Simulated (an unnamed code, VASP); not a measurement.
# MoSe2 in two plane-wave programs

Wanted: the spread between two codes on one cell, functional and k mesh. The cell is taken from a series of runs on this material, whose earlier steps may have relaxed, scaled, displaced or heated it; both programs get it as it stands.

Method: plane waves, with VASP 6.6.1 beside it; PBE with D3(BJ), in the unnamed code.

## 1. The starting structure

Symmetry: P6_3/mmc, No. 194, hexagonal system. Conventional cell: a = 3.302 Å, b = 3.302 Å, c = 13.293 Å, α = 90.00°, β = 90.00°, γ = 120.00°. Se has 3 Mo at 2.54 Å nearest. Nearest to Mo lie 6 Se at 2.54 Å. Farther neighbours and most contacts between anions are not listed.

Structure file:

```xyz
6
Lattice="3.3017 0.0000 0.0000 -1.6509 2.8594 0.0000 0.0000 0.0000 13.2926" Properties=species:S:1:pos:R:3 pbc="T T T"
Se    0.0000    1.9062    8.2981
Se    1.6509    0.9531    1.6518
Se    0.0000    1.9062   11.6407
Se    1.6509    0.9531    4.9944
Mo    0.0000    1.9062    3.3231
Mo    1.6509    0.9531    9.9694
```

## 2. VASP: zone-centre phonons, PBE with D3(BJ)

Second derivatives magnify differences that forces hide, and they need a tight electronic threshold.

Lines of VASP's logs that name or quote its potential files are left out.

Input file INCAR:

```
SYSTEM = MoSe2
PREC = Accurate
ENCUT = 500
EDIFF = 1E-08
NELM = 120
ISMEAR = 0
SIGMA = 0.01
LREAL = .FALSE.
ALGO = Normal
GGA = PE
IVDW = 12
NBANDS = 32
LASPH = .TRUE.
LORBIT = 11
LWAVE = .FALSE.
LCHARG = .FALSE.
ISIF = 2
IBRION = 6
NFREE = 2
POTIM = 0.015
NSW = 1
GGA_COMPAT = .FALSE.
EFERMI = MIDGAP
KPAR = 2
```

Input file POSCAR:

```
MoSe2
1.0
    3.3017186739      0.0000000000      0.0000000000
   -1.6508593369      2.8593722477      0.0000000000
    0.0000000000      0.0000000000     13.2925524454
Se Mo
4 2
Direct
    0.3333333333      0.6666666667      0.6242676333
    0.6666666667      0.3333333333      0.1242676333
    0.3333333333      0.6666666667      0.8757323667
    0.6666666667      0.3333333333      0.3757323667
    0.3333333333      0.6666666667      0.2500000000
    0.6666666667      0.3333333333      0.7500000000
```

Input file KPOINTS:

```
Automatic mesh
0
Gamma
12 12 3
0 0 0
```

Potentials, in the order of the species: Se and Mo_sv (PBE family, release 64).

Run with:

```bash
> mpirun -np 2 vasp_std
```

Numbers of over 12 decimals in the logs are rounded to 6 here.

The program printed:

```text
[banner, memory and clock lines left out]
running    2 mpi-ranks, on    1 nodes
 distrk:  each k-point on    1 cores,    2 groups
 distr:  one band on    1 cores,    1 groups

 POSCAR found type information on POSCAR SeMo
 POSCAR found :  2 types and       6 ions
 LDA part: xc-table for (Slater+PW92), standard interpolation
 POSCAR, INCAR and KPOINTS ok, starting setup
 FFT: planning ... GRIDC
 FFT: planning ... GRID_SOFT
 FFT: planning ... GRID
 WAVECAR not read
 entering main loop
       N       E                     dE             d eps       ncg     rms          rms(c)
DAV:   1     0.429827141299E+03    0.42983E+03   -0.28501E+04  2736   0.147E+03
DAV:   2    -0.194016492791E+02   -0.44923E+03   -0.43952E+03  3096   0.368E+02
DAV:   3    -0.415099015582E+02   -0.22108E+02   -0.21842E+02  3056   0.715E+01
DAV:   4    -0.419260179863E+02   -0.41612E+00   -0.41436E+00  2936   0.952E+00
DAV:   5    -0.419356358306E+02   -0.96178E-02   -0.96120E-02  3144   0.131E+00    0.245E+01
DAV:   6    -0.407107195621E+02    0.12249E+01   -0.14922E+01  2616   0.204E+01    0.746E+00
DAV:   7    -0.402963586641E+02    0.41436E+00   -0.95713E+00  2720   0.144E+01    0.655E+00
DAV:   8    -0.399275856632E+02    0.36877E+00   -0.13796E+00  2984   0.621E+00    0.170E+00
DAV:   9    -0.399316161347E+02   -0.40305E-02   -0.13793E-01  3160   0.181E+00    0.969E-01
DAV:  10    -0.399268889299E+02    0.47272E-02   -0.27989E-02  3048   0.975E-01    0.143E-01
DAV:  11    -0.399271768291E+02   -0.28790E-03   -0.10628E-03  3016   0.176E-01    0.559E-02
DAV:  12    -0.399271778232E+02   -0.99406E-06   -0.26896E-04  3088   0.939E-02    0.152E-02
DAV:  13    -0.399271982715E+02   -0.20448E-04   -0.46245E-05  2912   0.354E-02    0.136E-02
DAV:  14    -0.399271995924E+02   -0.13209E-05   -0.94919E-06  3120   0.163E-02    0.198E-03
DAV:  15    -0.399271997232E+02   -0.13079E-06   -0.37478E-07  2696   0.281E-03    0.258E-03
DAV:  16    -0.399271997177E+02    0.54870E-08   -0.11948E-07  2632   0.171E-03    0.492E-04
DAV:  17    -0.399271997120E+02    0.57153E-08   -0.86217E-09  2120   0.481E-04
   1 F= -.42638520E+02 E0= -.42638520E+02  d E =0.000000E+00
[... from here on, the cycles between the ionic steps are left out ...]
   2 F= -.42637597E+02 E0= -.42637597E+02  d E =0.000000E+00
   3 F= -.42637597E+02 E0= -.42637597E+02  d E =0.000000E+00
   4 F= -.42636288E+02 E0= -.42636288E+02  d E =0.000000E+00
   5 F= -.42637418E+02 E0= -.42637418E+02  d E =0.000000E+00
   6 F= -.42636585E+02 E0= -.42636585E+02  d E =0.000000E+00
   7 F= -.42636585E+02 E0= -.42636585E+02  d E =0.000000E+00
   8 F= -.42635573E+02 E0= -.42635573E+02  d E =0.000000E+00
 Finite differences progress:
  Degree of freedom:   4/  4
  Displacement:        1/  2
  Total:               7/  8
 bond charge predicted
       N       E                     dE             d eps       ncg     rms          rms(c)
DAV:   1    -0.399110292997E+02    0.13218E-01   -0.54960E+00  3200   0.156E+01    0.328E-01
DAV:   2    -0.399245486243E+02   -0.13519E-01   -0.14370E-01  3688   0.234E+00    0.129E-01
DAV:   3    -0.399242272863E+02    0.32134E-03   -0.18816E-03  4072   0.273E-01    0.707E-02
DAV:   4    -0.399242416176E+02   -0.14331E-04   -0.76227E-04  3984   0.137E-01    0.367E-02
DAV:   5    -0.399242454225E+02   -0.38048E-05   -0.83344E-05  4024   0.509E-02    0.251E-02
DAV:   6    -0.399242472751E+02   -0.18526E-05   -0.13998E-05  4136   0.226E-02    0.122E-02
DAV:   7    -0.399242477653E+02   -0.49022E-06   -0.40327E-06  4112   0.112E-02    0.355E-03
DAV:   8    -0.399242477051E+02    0.60211E-07   -0.12947E-06  4056   0.641E-03    0.118E-03
DAV:   9    -0.399242477092E+02   -0.41646E-08   -0.10127E-07  3704   0.180E-03    0.759E-04
DAV:  10    -0.399242477176E+02   -0.83364E-08   -0.13064E-08  2168   0.635E-04
   9 F= -.42635573E+02 E0= -.42635573E+02  d E =0.000000E+00
 Finite differences progress:
  Degree of freedom:   4/  4
  Displacement:        2/  2
  Total:               8/  8
```

Hardware: 2 MPI ranks of Intel Xeon Platinum 8488C (Sapphire Rapids), shared host.

From OUTCAR (step 2):

```text
ion  position               nearest neighbor table
   1  0.333  0.667  0.624-   6 2.54   6 2.54   6 2.54
   2  0.667  0.333  0.124-   5 2.54   5 2.54   5 2.54
   3  0.333  0.667  0.876-   6 2.54   6 2.54   6 2.54
   4  0.667  0.333  0.376-   5 2.54   5 2.54   5 2.54
   5  0.333  0.667  0.250-   2 2.54   4 2.54   2 2.54   4 2.54   2 2.54   4 2.54
   6  0.667  0.333  0.750-   1 2.54   3 2.54   1 2.54   3 2.54   1 2.54   3 2.54

  LATTYP: Found a hexagonal cell.
 ALAT       =     3.3017186739
 C/A-ratio  =     4.0259494398

 Subroutine GETGRP returns: Found 24 space group operations
 (whereof 12 operations were pure point group operations)

The static configuration has the point symmetry D_3d.
 The point group associated with its full space group is D_6h.

 Found     38 irreducible k-points:

   k-points           NKPTS =     38   k-points in BZ     NKDIM =     38   number of bands    NBANDS=     32

   dimension x,y,z NGX =    24 NGY =   24 NGZ =   98
   dimension x,y,z NGXF=    48 NGYF=   48 NGZF=  196

   ENCUT  =  500.0 eV  36.75 Ry    6.06 a.u.   6.02  6.02 24.24*2*pi/ulx,y,z

   NELECT =      52.0000    total number of electrons

 k-points in reciprocal lattice and weights: Automatic mesh
   0.00000000  0.00000000  0.00000000       0.002
   0.08333333 -0.00000000  0.00000000       0.014
   0.16666667 -0.00000000  0.00000000       0.014
   0.25000000 -0.00000000  0.00000000       0.014
   0.33333333 -0.00000000  0.00000000       0.014
   0.41666667 -0.00000000  0.00000000       0.014
   0.50000000 -0.00000000  0.00000000       0.007
   0.08333333  0.08333333  0.00000000       0.014
   0.16666667  0.08333333  0.00000000       0.028
[...]
0.33333333  0.25000000  0.33333333       0.056
   0.33333333  0.33333333  0.33333333       0.009

 Edisp (eV)   -2.71133

 average (electrostatic) potential at core
       1 -52.4455       2 -52.4437       3 -52.4432       4 -52.4456       5 -75.9179
       6 -75.9179

 E-fermi :   6.4273

 k-point     1 :       0.0000    0.0000    0.0000
  band No.  band energies     occupation
    ...
     22       4.5396      2.00000
     23       4.5396      2.00000
     24       4.9608      2.00000
     25       5.0350      2.00000
     26       5.9395      2.00000
     27       8.4938      0.00000
     28       8.4938      0.00000
     29       8.5430      0.00000
     30       8.5430      0.00000
     31       8.6896      0.00000
    ...

 k-point     2 :       0.0833   -0.0000    0.0000
  band No.  band energies     occupation
    ...
     22       4.3857      2.00000
     23       4.5412      2.00000
     24       4.9981      2.00000
     25       5.2531      2.00000
     26       5.8050      2.00000
     27       8.2524      0.00000
     28       8.2833      0.00000
     29       8.3487      0.00000
     30       8.4582      0.00000
     31       8.5210      0.00000
    ...

 k-point     3 :       0.1667   -0.0000    0.0000
  band No.  band energies     occupation
    ...
     22       4.0271      2.00000
     23       4.3908      2.00000
     24       4.9841      2.00000
     25       5.1455      2.00000
     26       5.3918      2.00000
     27       7.5741      0.00000
     28       7.9189      0.00000
     29       8.0997      0.00000
     30       8.1739      0.00000
     31       8.2614      0.00000
    ...

  FREE ENERGIE OF THE ION-ELECTRON SYSTEM (eV)
  ---------------------------------------------------
  free  energy   TOTEN  =       -42.6355731856 eV

  energy  without entropy=      -42.6355731856  energy(sigma->0) =      -42.63557319

 Eigenvectors and eigenvalues of the dynamical matrix
 ----------------------------------------------------

   1 f  =   10.396987 THz    65.326197 2PiTHz  346.806161 cm-1    42.998465 meV
             X         Y         Z           dx          dy          dz
     -0.000000  1.906248  8.298110     0.000000   -0.000000   -0.308564
      1.650859  0.953124  1.651834     0.000000   -0.000000    0.308564
     -0.000000  1.906248 11.640718     0.000000   -0.000000   -0.308564
      1.650859  0.953124  4.994442     0.000000   -0.000000    0.308564
     -0.000000  1.906248  3.323138    -0.000000   -0.000000   -0.556396
      1.650859  0.953124  9.969414    -0.000000    0.000000    0.556396

   2 f  =   10.321070 THz    64.849194 2PiTHz  344.273830 cm-1    42.684496 meV
             X         Y         Z           dx          dy          dz
     -0.000000  1.906248  8.298110     0.000000    0.000000    0.307395
      1.650859  0.953124  1.651834     0.000000    0.000000    0.307395
     -0.000000  1.906248 11.640718     0.000000    0.000000    0.307395
      1.650859  0.953124  4.994442     0.000000    0.000000    0.307395
     -0.000000  1.906248  3.323138    -0.000000    0.000000   -0.557689
      1.650859  0.953124  9.969414    -0.000000   -0.000000   -0.557689

   3 f  =    8.381113 THz    52.660087 2PiTHz  279.563843 cm-1    34.661483 meV
             X         Y         Z           dx          dy          dz
     -0.000000  1.906248  8.298110     0.281959    0.122162    0.000000
      1.650859  0.953124  1.651834     0.281959    0.122162   -0.000000
     -0.000000  1.906248 11.640718     0.281959    0.122162   -0.000000
      1.650859  0.953124  4.994442     0.281959    0.122162   -0.000000
     -0.000000  1.906248  3.323138    -0.511835   -0.221758    0.000000
      1.650859  0.953124  9.969414    -0.511835   -0.221758    0.000000

   4 f  =    8.381113 THz    52.660087 2PiTHz  279.563843 cm-1    34.661483 meV
             X         Y         Z           dx          dy          dz
     -0.000000  1.906248  8.298110     0.122162   -0.281959    0.000000
      1.650859  0.953124  1.651834     0.122162   -0.281959   -0.000000
     -0.000000  1.906248 11.640718     0.122162   -0.281959   -0.000000
      1.650859  0.953124  4.994442     0.122162   -0.281959    0.000000
     -0.000000  1.906248  3.323138    -0.221758    0.511835    0.000000
      1.650859  0.953124  9.969414    -0.221758    0.511835   -0.000000

   5 f  =    8.379385 THz    52.649227 2PiTHz  279.506191 cm-1    34.654335 meV
             X         Y         Z           dx          dy          dz
     -0.000000  1.906248  8.298110     0.281668    0.122036   -0.000000
      1.650859  0.953124  1.651834    -0.281668   -0.122036   -0.000000
     -0.000000  1.906248 11.640718     0.281668    0.122036    0.000000
      1.650859  0.953124  4.994442    -0.281668   -0.122036    0.000000
     -0.000000  1.906248  3.323138     0.512155    0.221897    0.000000
      1.650859  0.953124  9.969414    -0.512155   -0.221897    0.000000

   6 f  =    8.379385 THz    52.649227 2PiTHz  279.506191 cm-1    34.654335 meV
             X         Y         Z           dx          dy          dz
     -0.000000  1.906248  8.298110    -0.122036    0.281668    0.000000
      1.650859  0.953124  1.651834     0.122036   -0.281668   -0.000000
     -0.000000  1.906248 11.640718    -0.122036    0.281668    0.000000
      1.650859  0.953124  4.994442     0.122036   -0.281668    0.000000
     -0.000000  1.906248  3.323138    -0.221897    0.512155   -0.000000
      1.650859  0.953124  9.969414     0.221897   -0.512155    0.000000

   7 f  =    7.165527 THz    45.022337 2PiTHz  239.016270 cm-1    29.634227 meV
             X         Y         Z           dx          dy          dz
     -0.000000  1.906248  8.298110    -0.000000   -0.000000   -0.500000
      1.650859  0.953124  1.651834     0.000000    0.000000   -0.500000
     -0.000000  1.906248 11.640718    -0.000000   -0.000000    0.500000
      1.650859  0.953124  4.994442     0.000000    0.000000    0.500000
     -0.000000  1.906248  3.323138    -0.000000   -0.000000   -0.000000
      1.650859  0.953124  9.969414     0.000000    0.000000    0.000000

   8 f  =    7.087478 THz    44.531941 2PiTHz  236.412834 cm-1    29.311443 meV
             X         Y         Z           dx          dy          dz
     -0.000000  1.906248  8.298110    -0.000000    0.000000    0.500000
      1.650859  0.953124  1.651834    -0.000000    0.000000   -0.500000
     -0.000000  1.906248 11.640718     0.000000    0.000000   -0.500000
      1.650859  0.953124  4.994442    -0.000000    0.000000    0.500000
     -0.000000  1.906248  3.323138     0.000000   -0.000000   -0.000000
      1.650859  0.953124  9.969414     0.000000   -0.000000   -0.000000

   9 f  =    4.935079 THz    31.008014 2PiTHz  164.616506 cm-1    20.409836 meV
             X         Y         Z           dx          dy          dz
     -0.000000  1.906248  8.298110     0.458789    0.198779    0.000000
      1.650859  0.953124  1.651834     0.458789    0.198779   -0.000000
     -0.000000  1.906248 11.640718    -0.458789   -0.198779   -0.000000
      1.650859  0.953124  4.994442    -0.458789   -0.198779    0.000000
     -0.000000  1.906248  3.323138    -0.000000   -0.000000    0.000000
      1.650859  0.953124  9.969414    -0.000000   -0.000000    0.000000

  10 f  =    4.935079 THz    31.008014 2PiTHz  164.616506 cm-1    20.409836 meV
             X         Y         Z           dx          dy          dz
     -0.000000  1.906248  8.298110    -0.198779    0.458789    0.000000
      1.650859  0.953124  1.651834    -0.198779    0.458789    0.000000
     -0.000000  1.906248 11.640718     0.198779   -0.458789   -0.000000
      1.650859  0.953124  4.994442     0.198779   -0.458789   -0.000000
     -0.000000  1.906248  3.323138    -0.000000    0.000000    0.000000
      1.650859  0.953124  9.969414     0.000000   -0.000000    0.000000

  11 f  =    4.904823 THz    30.817911 2PiTHz  163.607278 cm-1    20.284708 meV
             X         Y         Z           dx          dy          dz
     -0.000000  1.906248  8.298110    -0.458790   -0.198776    0.000000
      1.650859  0.953124  1.651834     0.458790    0.198776    0.000000
     -0.000000  1.906248 11.640718     0.458790    0.198776   -0.000000
      1.650859  0.953124  4.994442    -0.458790   -0.198776   -0.000000
     -0.000000  1.906248  3.323138     0.000000    0.000000   -0.000000
      1.650859  0.953124  9.969414     0.000000   -0.000000   -0.000000

  12 f  =    4.904823 THz    30.817911 2PiTHz  163.607278 cm-1    20.284708 meV
             X         Y         Z           dx          dy          dz
     -0.000000  1.906248  8.298110     0.198776   -0.458790    0.000000
      1.650859  0.953124  1.651834    -0.198776    0.458790   -0.000000
     -0.000000  1.906248 11.640718    -0.198776    0.458790   -0.000000
      1.650859  0.953124  4.994442     0.198776   -0.458790    0.000000
     -0.000000  1.906248  3.323138     0.000000   -0.000000   -0.000000
      1.650859  0.953124  9.969414    -0.000000    0.000000   -0.000000

  13 f  =    0.903398 THz     5.676219 2PiTHz   30.134122 cm-1     3.736153 meV
             X         Y         Z           dx          dy          dz
     -0.000000  1.906248  8.298110     0.000000    0.000000   -0.393432
      1.650859  0.953124  1.651834    -0.000000   -0.000000    0.393432
     -0.000000  1.906248 11.640718     0.000000    0.000000   -0.393432
      1.650859  0.953124  4.994442    -0.000000   -0.000000    0.393432
     -0.000000  1.906248  3.323138    -0.000000   -0.000000    0.436375
      1.650859  0.953124  9.969414     0.000000    0.000000   -0.436375
    [... 42 further lines ...]
      1.650859  0.953124  4.994442    -0.383153    0.093644    0.000000
     -0.000000  1.906248  3.323138    -0.422142    0.103173    0.000000
      1.650859  0.953124  9.969414    -0.422142    0.103173    0.000000

 ELASTIC MODULI CONTR FROM IONIC RELAXATION (kBar)
 Direction    XX          YY          ZZ          XY          YZ          ZX
 --------------------------------------------------------------------------------
 XX        -337.4161   -206.7931   -763.3192     -0.0000      0.0000      0.0000
 YY        -206.7931   -337.4161   -763.3192     -0.0000     -0.0000     -0.0000
 ZZ        -763.3192   -763.3192  -2141.2953     -0.0000      0.0000      0.0000
 XY          -0.0000     -0.0000     -0.0000    -65.3115      0.0000     -0.0000
 YZ           0.0000     -0.0000      0.0000      0.0000  -1044.3838     -0.0000
 ZX           0.0000     -0.0000      0.0000      0.0000     -0.0000  -1044.3823
 --------------------------------------------------------------------------------

 total charge
# of ion       s       p       d       tot
------------------------------------------
    1        1.479   2.325   0.062   3.867
    2        1.479   2.325   0.062   3.867
    3        1.479   2.325   0.062   3.867
    4        1.479   2.325   0.062   3.867
    5        2.272   6.182   3.937  12.391
    6        2.272   6.182   3.937  12.391
--------------------------------------------------
tot         10.460  21.666   8.124  40.249

[... 1 further part left out ...]
```

CONTCAR:

```
MoSe2
   1.00000000000000
     3.3017186739000000    0.0000000000000000    0.0000000000000000
    -1.6508593369000000    2.8593722477000001    0.0000000000000000
     0.0000000000000000    0.0000000000000000   13.2925524454000001
  Se              Mo
     4     2
Direct
     0.3333333332999970    0.6666666667000030    0.6242676333000006
     0.6666666667000030    0.3333333332999970    0.1242676333000006
     0.3333333332999970    0.6666666667000030    0.8757323666999994
     0.6666666667000030    0.3333333332999970    0.3757323666999994
     0.3333333332999970    0.6666666667000031    0.2488715485561096
     0.6666666667000030    0.3333333332999970    0.7500000000000000
```

This run has no spin polarisation, so a moment on Mo, if there is one, isn't seen.

Levels, forces or a CONTCAR printed for this step are those of its last displaced cell, not of the structure at rest.

[end of part 1 of 2]

[Lines on the potential files, build, host, timing and source positions are cut from VASP's logs without a mark.]

[Logs are printed without paths, hosts, clocks, repeated set-up lines and the standing remarks that a program may print on its own settings, such as how far it seeks lower states.]

[Hosts, paths, dates, database ids (printed as entryN), source tags and the programs' standing remarks are cut or masked in the printed files.]

[VASP runs that did not converge can be left out without a line of their own.]
